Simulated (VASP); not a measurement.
Here is a VASP 6.6.1 calculation.

Contents of INCAR:

```
SYSTEM = EuAl2Si2
PREC = Accurate ; ENCUT = 520
EDIFF = 1E-6 ; ISMEAR = -1
SIGMA = 0.05 ; LREAL = .False.
LASPH = .True. ; NELM = 120
ALGO = Normal ; ISIF = 2
LWAVE = .False. ; LCHARG = .False.
ISPIN = 2 ; MAGMOM = 7 0 0 0 0
LORBIT = 11 ; LMAXMIX = 6
METAGGA = R2SCAN ; LMIXTAU = .True.
```

Contents of KPOINTS:

```
Automatic mesh
0
Gamma
  5 5 3
  0 0 0
```

File POSCAR:

```
EuAl2Si2
1.0
    4.1810000000      0.0000000000      0.0000000000
   -2.0905000000      3.6208522132      0.0000000000
    0.0000000000      0.0000000000      7.2590000000
Eu Si Al
1 2 2
Direct
    0.0000000000      0.0000000000      0.0000000000
    0.6666666667      0.3333333333      0.7383000000
    0.3333333333      0.6666666667      0.2617000000
    0.6666666667      0.3333333333      0.3702000000
    0.3333333333      0.6666666667      0.6298000000
```

KPOINTS_OPT

```
path GMKGALHA,LM,KH
10
line-mode
reciprocal
 0.0000000000  0.0000000000  0.0000000000  G
 0.5000000000  0.0000000000  0.0000000000  M

 0.5000000000  0.0000000000  0.0000000000  M
 0.3333333333  0.3333333333  0.0000000000  K

 0.3333333333  0.3333333333  0.0000000000  K
 0.0000000000  0.0000000000  0.0000000000  G

 0.0000000000  0.0000000000  0.0000000000  G
 0.0000000000  0.0000000000  0.5000000000  A

 0.0000000000  0.0000000000  0.5000000000  A
 0.5000000000  0.0000000000  0.5000000000  L

 0.5000000000  0.0000000000  0.5000000000  L
 0.3333333333  0.3333333333  0.5000000000  H

 0.3333333333  0.3333333333  0.5000000000  H
 0.0000000000  0.0000000000  0.5000000000  A

 0.5000000000  0.0000000000  0.5000000000  L
 0.5000000000  0.0000000000  0.0000000000  M

 0.3333333333  0.3333333333  0.0000000000  K
 0.3333333333  0.3333333333  0.5000000000  H
```

Potentials or basis: VASP PAW PBE potentials, release 64 (Eu, Si, Al).

Launch:

```console
$ cat potpaw_PBE.64/Eu/POTCAR potpaw_PBE.64/Si/POTCAR potpaw_PBE.64/Al/POTCAR > POTCAR
$ mpirun -np 1 vasp_std > vasp.out
```

**Question.** Estimate the largest force.

**Answer.** 0.618 eV/Å.

**Question.** Predict the pressure.

**Answer.** -2.4 GPa.

**Question.** Estimate the net moment.

**Answer.** 6.99 μB per cell.

Stress tensor (GPa, compression positive):
```
-1.16  0.00  0.00
 0.00 -1.16  0.00
 0.00  0.00 -4.77
```

Caveat: the PAW data sets were made with another functional, which shifts forces and pressure a little. The state reached can hang on the start; a lower one may exist.

The r2SCAN band structure behind this (5 atoms in its input) took 11 min (wall time) on one MPI rank of Intel Xeon 6975P-C (Granite Rapids). The host was shared with other jobs, which can slow a run.
